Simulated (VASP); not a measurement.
# MgTl (Pm-3m) in VASP: notebook

Runs on MgTl. Level: PBEsol. Tasks: single point, relaxation of cell and atoms.

All numbers are computed with VASP 6.6.1; they aren't measurements. Logs are shortened: lines on timing, memory, paths and dates and some standing lists are left out, and cuts for length are marked.

### 1 The cell of the first run

The structure is cubic, space group Pm-3m (No. 221). The conventional cell has a = 3.619 Å, b = 3.619 Å, c = 3.619 Å, α = 90.00°, β = 90.00°, γ = 90.00°. Mg (site symmetry m-3m) has 8 Tl at 3.13 Å and 6 Mg at 3.62 Å within 4.1 Å. Tl (site symmetry m-3m) has 8 Mg at 3.13 Å and 6 Tl at 3.62 Å within 4.1 Å.

### 2 Single point, PBEsol

Contents of INCAR:

```
PREC = Accurate ; ENCUT = 520
EDIFF = 1E-6 ; ISMEAR = -1
SIGMA = 0.1 ; LREAL = F
LASPH = T ; NELM = 100
ALGO = Normal ; ISIF = 2
LWAVE = F ; LCHARG = F
GGA = PS ; NBANDS = 14
```

Contents of KPOINTS:

```
Automatic mesh
0
Gamma
  14 14 14
```

Contents of POSCAR:

```
MgTl
1.0
    3.6186800118      0.0000000000      0.0000000000
    0.0000000000      3.6186800118      0.0000000000
    0.0000000000      0.0000000000      3.6186800118
Mg Tl
1 1
Direct
    0.0000000000      0.0000000000      0.0000000000
    0.5000000000      0.5000000000      0.5000000000
```

Potentials or basis: VASP PAW PBE potentials, release 64 (Mg, Tl_d).

The run is started by

```console
$ cat potpaw_PBE.64/Mg/POTCAR potpaw_PBE.64/Tl_d/POTCAR > POTCAR
$ mpirun -np 1 vasp_std > vasp.out
```

OUTCAR:

```text
PREC = Accurate
   ENCUT = 520
   EDIFF = 1E-6
   ISMEAR = -1
   LREAL = F
   LASPH = T
   NELM = 100
   ISIF = 2
   GGA = PS

 ion  position               nearest neighbor table
   1  0.000  0.000  0.000-   2 3.13   2 3.13   2 3.13   2 3.13   2 3.13   2 3.13   2 3.13   2 3.13

   2  0.500  0.500  0.500-   1 3.13   1 3.13   1 3.13   1 3.13   1 3.13   1 3.13   1 3.13   1 3.13

  LATTYP: Found a simple cubic cell.
 ALAT       =     3.6186800118

  Lattice vectors:

 A1 = (   3.6186800118,   0.0000000000,   0.0000000000)
 A2 = (   0.0000000000,   3.6186800118,   0.0000000000)
 A3 = (   0.0000000000,   0.0000000000,   3.6186800118)

Analysis of symmetry for initial positions (statically):
=====================================================================
 Subroutine PRICEL returns:
 Original cell was already a primitive cell.

 Routine SETGRP: Setting up the symmetry group for a
 simple cubic supercell.

 Subroutine GETGRP returns: Found 48 space group operations
 (whereof 48 operations were pure point group operations)
 out of a pool of 48 trial point group operations.

The static configuration has the point symmetry O_h .

Analysis of symmetry for dynamics (positions and initial velocities):
=====================================================================
 Subroutine PRICEL returns:
 Original cell was already a primitive cell.

 Routine SETGRP: Setting up the symmetry group for a
 simple cubic supercell.

 Subroutine GETGRP returns: Found 48 space group operations
 (whereof 48 operations were pure point group operations)
 out of a pool of 48 trial point group operations.

The dynamic configuration has the point symmetry O_h .

 Subroutine INISYM returns: Found 48 space group operations
 (whereof 48 operations are pure point group operations),
 and found     1 'primitive' translations

----------------------------------------------------------------------------------------

                                     Primitive cell

  volume of cell :      47.3861

  direct lattice vectors                    reciprocal lattice vectors
     3.618680012  0.000000000  0.000000000     0.276343859  0.000000000  0.000000000
     0.000000000  3.618680012  0.000000000     0.000000000  0.276343859  0.000000000
     0.000000000  0.000000000  3.618680012     0.000000000  0.000000000  0.276343859

  length of vectors
     3.618680012  3.618680012  3.618680012     0.276343859  0.276343859  0.276343859

  position of ions in fractional coordinates (direct lattice)
     0.000000000  0.000000000  0.000000000
     0.500000000  0.500000000  0.500000000

  ion indices of the primitive-cell ions
   primitive index   ion index
                 1           1
                 2           2

----------------------------------------------------------------------------------------

 KPOINTS: Automatic mesh

Automatic generation of k-mesh.
 Grid dimensions read from file:
 generate k-points for:   14   14   14

 Generating k-lattice:

  Cartesian coordinates                     Fractional coordinates (reciprocal lattice)
     0.019738847  0.000000000  0.000000000     0.071428571  0.000000000  0.000000000
     0.000000000  0.019738847  0.000000000     0.000000000  0.071428571  0.000000000
     0.000000000  0.000000000  0.019738847     0.000000000  0.000000000  0.071428571

  Length of vectors
     0.019738847  0.019738847  0.019738847

  Shift w.r.t. Gamma in fractional coordinates (k-lattice)
     0.000000000  0.000000000  0.000000000

 Subroutine IBZKPT returns following result:
 ===========================================

 Found    120 irreducible k-points:

 Following reciprocal coordinates:
            Coordinates               Weight
  0.000000  0.000000  0.000000      1.000000
  0.071429  0.000000  0.000000      6.000000
  0.142857  0.000000  0.000000      6.000000
  0.214286  0.000000  0.000000      6.000000
  0.285714  0.000000  0.000000      6.000000
  0.357143  0.000000  0.000000      6.000000
[... 16 lines left out ...]
  0.285714  0.214286  0.000000     24.000000
  0.357143  0.214286  0.000000     24.000000
 [... further k-points ...]
   k-points           NKPTS =    120   k-points in BZ     NKDIM =    120   number of bands    NBANDS=     14
   number of dos      NEDOS =    301   number of ions     NIONS =      2
   total plane-waves  NPLWV =  21952
   dimension x,y,z NGX =    28 NGY =   28 NGZ =   28
   dimension x,y,z NGXF=    56 NGYF=   56 NGZF=   56
   ions per type =               1   1
   NGX,Y,Z   is equivalent  to a cutoff of  12.86, 12.86, 12.86 a.u.
   NGXF,Y,Z  is equivalent  to a cutoff of  25.73, 25.73, 25.73 a.u.
 SYSTEM =  unknown system
   PREC   = accura    normal or accurate (medium, high low for compatibility)
   ISTART =      0    job   : 0-new  1-cont  2-samecut
   ICHARG =      2    charge: 1-file 2-atom 10-const
   ISPIN  =      1    spin polarized calculation?
   LNONCOLLINEAR =      F non collinear calculations
   LSORBIT =      F    spin-orbit coupling
   LASPH  =      T    aspherical Exc in radial PAW
   ENCUT  =  520.0 eV  38.22 Ry    6.18 a.u.   6.73  6.73  6.73*2*pi/ulx,y,z
   NELM   =    100;   NELMIN=  2; NELMDL= -5     # of ELM steps
   EDIFF  = 0.1E-05   stopping-criterion for ELM
   LREAL  =      F    real-space projection
   EDIFFG = 0.1E-04   stopping-criterion for IOM
   NSW    =      0    number of steps for IOM
   IBRION =     -1    ionic relax: 0-MD 1-quasi-New 2-CG
   NFREE  =      0    steps in history (QN), initial steepest desc. (CG)
   ISIF   =      2    stress and relaxation
   ISYM   =      2    0-nonsym 1-usesym 2-fastsym
   POTIM  = 0.5000    time-step for ionic-motion
   TEBEG  =    0.0;   TEEND  =   0.0 temperature during run
   PSTRESS=    0.0 pullay stress
   NELECT =      15.0000    total number of electrons
   NUPDOWN=      -1.0000    fix difference up-down
   EMIN   =  10.00;   EMAX   =-10.00  energy-range for DOS
   EFERMI =   0.00;   METHOD = LEGACY
   ISMEAR =    -1;   SIGMA  =   0.10  broadening in eV -4-tet -1-fermi 0-gaus
   EFERMI_NEDOS =   21; number of points for ismear=-14 and -15
   IALGO  =     38    algorithm
   IMIX   =      4    mixing-type and parameters
     AMIX     =   0.40;   BMIX     =  1.00
     AMIX_MAG =   1.60;   BMIX_MAG =  1.00
  volume/ion in A,a.u.               =      23.69       159.89
  Fermi-wavevector in a.u.,A,eV,Ry     =   1.115720  2.108404 16.936944  1.244830
  Thomas-Fermi vector in A             =   2.252327
   LORBIT       =      0    0 simple, 1 ext, 2 COOP (PROOUT), +10 PAW based schemes
   GGA     = PS    functional components
   LHFCALC =     F    Hartree Fock is set to
   AEXX    =    0.0000 exact exchange contribution
   IVDW    =     0    specifies the selected vdW correction
   LEPSILON=     F    determine dielectric tensor
   LRPA    =     F    only Hartree local field effects (RPA)
 non-spin polarized calculation
  energy-cutoff  :      520.00
  volume of cell :       47.39
 maximum number of plane-waves:      1328
 NGX is ok and might be reduce to    28
   NGX = 13   NGY = 13   NGZ = 13

 number of electron      14.9999994 magnetization

 Free energy of the ion-electron system (eV)
  ---------------------------------------------------
  ext. energy  EPLUGINS =         0.00000000
  ---------------------------------------------------
  free energy    TOTEN  =        -4.54069308 eV

  energy without entropy =       -4.51481154  energy(sigma->0) =       -4.52775231

 E-fermi :   5.5961     XC(G=0):  -9.9007

 val. band max:        5.5923045001   @ k =   0.5000   0.3571   0.3571
 cond. band min:       5.6063489891   @ k =   0.2857   0.2143   0.1429
 fundamental gap:      0.0140444891
 Fermi energy:         5.5961036426

 k-point     1 :       0.0000    0.0000    0.0000
  band No.  band energies     occupation
      1      -6.1899      2.00000
      2      -6.1899      2.00000
      3      -5.8226      2.00000
      4      -5.8226      2.00000
      5      -5.8226      2.00000
      6      -4.1024      2.00000
      7       8.0241      0.00000
      8       8.0241      0.00000
      9       8.0241      0.00000
     10       9.1260      0.00000
     11      10.8786      0.00000
     12      10.8786      0.00000
     13      19.3747      0.00000
     14      19.3748      0.00000

 k-point     2 :       0.0714    0.0000    0.0000
  band No.  band energies     occupation
      1      -6.1881      2.00000
      2      -6.1747      2.00000
      3      -5.8294      2.00000
      4      -5.8294      2.00000
      5      -5.8218      2.00000
      6      -4.0423      2.00000
      7       7.0896      0.00000
      8       8.0930      0.00000
      9       8.0930      0.00000
     10       9.5650      0.00000
     11      10.9048      0.00000
     12      11.5103      0.00000
     13      18.4251      0.00000
     14      18.4252      0.00000

 k-point     3 :       0.1429    0.0000    0.0000
  band No.  band energies     occupation
      1      -6.1831      2.00000
      2      -6.1335      2.00000
      3      -5.8485      2.00000
      4      -5.8485      2.00000
      5      -5.8198      2.00000
      6      -3.8607      2.00000
      7       5.7009      0.51911
      8       8.2965      0.00000
      9       8.2965      0.00000
     10       9.8858      0.00000
     11      10.9820      0.00000
     12      12.9867      0.00000
     13      17.1522      0.00000
     14      17.1522      0.00000
[... 324 lines left out ...]
 k-point    23 :       0.2857    0.2143    0.0000
  band No.  band energies     occupation
      1      -6.1041      2.00000
      2      -5.9880      2.00000
      3      -5.9299      2.00000
      4      -5.8992      2.00000
      5      -5.8657      2.00000
      6      -2.6129      2.00000
      7       3.6140      2.00000
      8       5.3635      1.82208
      9       9.6805      0.00000
     10      10.5248      0.00000
     11      11.9278      0.00000
     12      14.9404      0.00000
     13      15.0174      0.00000
     14      16.1903      0.00000

 k-point    24 :       0.3571    0.2143    0.0000
  band No.  band energies     occupation
      1      -6.0938      2.00000
      2      -6.0229      2.00000
      3      -5.9257      2.00000
      4      -5.8738      2.00000
      5      -5.8625      2.00000
      6      -2.1169      2.00000
      7       2.5058      2.00000
      8       5.8412      0.15871
      9       9.7127      0.00000
     10      10.2012      0.00000
     11      12.1127      0.00000
     12      14.1333      0.00000
     13      14.4653      0.00000
     14      16.3387      0.00000

 [... further k-points ...]
[... 5 lines left out ...]
  --------------------------------------------------------------------------------------
  -------------------------------------------------------------------------------------
  Total       -0.0578430     -0.0578430     -0.0578430     -0.0000000      0.0000000     -0.0000000
  in kB       -1.9557386     -1.9557386     -1.9557386     -0.0000000      0.0000000     -0.0000000
  external PRESSURE =      -1.9557386 kB  Pullay stress =       0.0000000 kB

 VOLUME and BASIS-vectors are now :
 -----------------------------------------------------------------------------
  energy-cutoff  :      520.00
  volume of cell :       47.39
      direct lattice vectors                 reciprocal lattice vectors
     3.618680012  0.000000000  0.000000000     0.276343859  0.000000000  0.000000000
     0.000000000  3.618680012  0.000000000     0.000000000  0.276343859  0.000000000
     0.000000000  0.000000000  3.618680012     0.000000000  0.000000000  0.276343859

 POSITION                                       TOTAL-FORCE (eV/Angst)
 -----------------------------------------------------------------------------------
      0.00000      0.00000      0.00000         0.000000      0.000000      0.000000
      1.80934      1.80934      1.80934         0.000000      0.000000      0.000000
 -----------------------------------------------------------------------------------
    total drift:                                0.000000      0.000000      0.000000

  FREE ENERGIE OF THE ION-ELECTRON SYSTEM (eV)
  ---------------------------------------------------
  free  energy   TOTEN  =        -4.5406930794 eV

  energy  without entropy=       -4.5148115376  energy(sigma->0) =       -4.52775231
```

It took 20 s on 1 thread of Intel Xeon 6975P-C (Granite Rapids), shared host; peak memory 0.22 GiB.

Results:

| Property | Result |
| --- | --- |
| Free energy | -4.5407 eV |
| Pressure | -0.2 GPa |
| Band gap on the k mesh | zero (an odd number of electrons rules out a gap without spin polarisation) |

Caveat: the PAW data sets were made with another functional, which shifts forces and pressure a little; spin-orbit coupling is left out, which moves the levels of the heavy elements.

### 3 Relaxation of cell and atoms, PBEsol

This run uses another cell than the first one, of 23.88 Å³/atom.

Contents of INCAR:

```
SYSTEM = MgTl
  PREC = Accurate
  ENCUT = 600
  EDIFF = 1E-6
  ISMEAR = -1
  SIGMA = 0.1
  LREAL = .FALSE.
  LASPH = .TRUE.
  NELM = 80
  ALGO = Normal
  ISIF = 3
  LWAVE = .FALSE.
  LCHARG = .FALSE.
  GGA = PS
  IBRION = 2
  NSW = 100
  EDIFFG = -0.002
```

Contents of KPOINTS:

```
Automatic mesh
0
G
  14 14 14
  0 0 0
```

Contents of POSCAR:

```
MgTl
1.0
    3.6280000000      0.0000000000      0.0000000000
    0.0000000000      3.6280000000      0.0000000000
    0.0000000000      0.0000000000      3.6280000000
Mg Tl
1 1
Direct
    0.0000000000      0.0000000000      0.0000000000
    0.5000000000      0.5000000000      0.5000000000
```

Potentials or basis: VASP PAW PBE potentials, release 64 (Mg, Tl_d).

The run is started by

```console
$ cat potpaw_PBE.64/Mg/POTCAR potpaw_PBE.64/Tl_d/POTCAR > POTCAR
$ mpirun -np 1 vasp_std > vasp.out
```

It took 62 s on 1 thread of Intel Xeon 6975P-C (Granite Rapids), shared host; peak memory 0.24 GiB.

The run converged. Its results:

| Quantity | Value |
| --- | --- |
| Free energy | -4.5409 eV |
| Relaxed volume | 23.60 Å³/atom |
| Relaxed cell | a = 3.614 Å, b = 3.614 Å, c = 3.614 Å, α = 90.00°, β = 90.00°, γ = 90.00° |
| Space group after relaxing (to 0.1 Å) | Pm-3m (No. 221) |
| Energy gained by relaxing | 0.4 meV/atom |
| Ionic steps | 5 |
| Pressure after relaxing | 0.0 GPa |
| Band gap on the k mesh | zero (an odd number of electrons rules out a gap without spin polarisation) |

The path:
| step | energy change (eV) | largest force (eV/Å) | pressure (GPa) | volume (Å³) |
| --- | --- | --- | --- | --- |
| 1 | 0.0000 | 0.0000 | -0.45 | 47.75 |
| 2 | -0.0007 | 0.0000 | -0.05 | 47.29 |
| 3 | -0.0007 | 0.0000 | -0.05 | 47.24 |
| 4 | -0.0007 | 0.0000 | 0.09 | 47.14 |
| 5 | -0.0007 | 0.0000 | 0.00 | 47.20 |

Final structure:
```xyz
2
Lattice="3.6140 0.0000 0.0000 0.0000 3.6140 0.0000 0.0000 0.0000 3.6140" Properties=species:S:1:pos:R:3 pbc="T T T"
Mg    0.0000    0.0000    0.0000
Tl    1.8070    1.8070    1.8070
```

Levels at points of the mesh, in eV from the Fermi level:
| k point | band 5 | band 6 | band 7 | band 8 | band 9 | band 10 | band 11 |
| --- | --- | --- | --- | --- | --- | --- | --- |
| (0.00, 0.00, 0.00) | -11.42 | -9.72 | 2.43 | 2.43 | 2.43 | 3.56 | 5.29 |
| (0.50, 0.00, 0.00) | -11.41 | -7.45 | -4.97 | 4.69 | 4.69 | 6.03 | 6.06 |
| (0.50, 0.50, 0.00) | -11.22 | -5.51 | -2.65 | -2.65 | -0.23 | 7.32 | 8.26 |
| (0.50, 0.50, 0.50) | -11.21 | -3.64 | -0.33 | -0.33 | -0.33 | 2.09 | 2.09 |

Caveat: the PAW data sets were made with another functional, which shifts forces and pressure a little; spin-orbit coupling is left out, which moves the levels of the heavy elements.
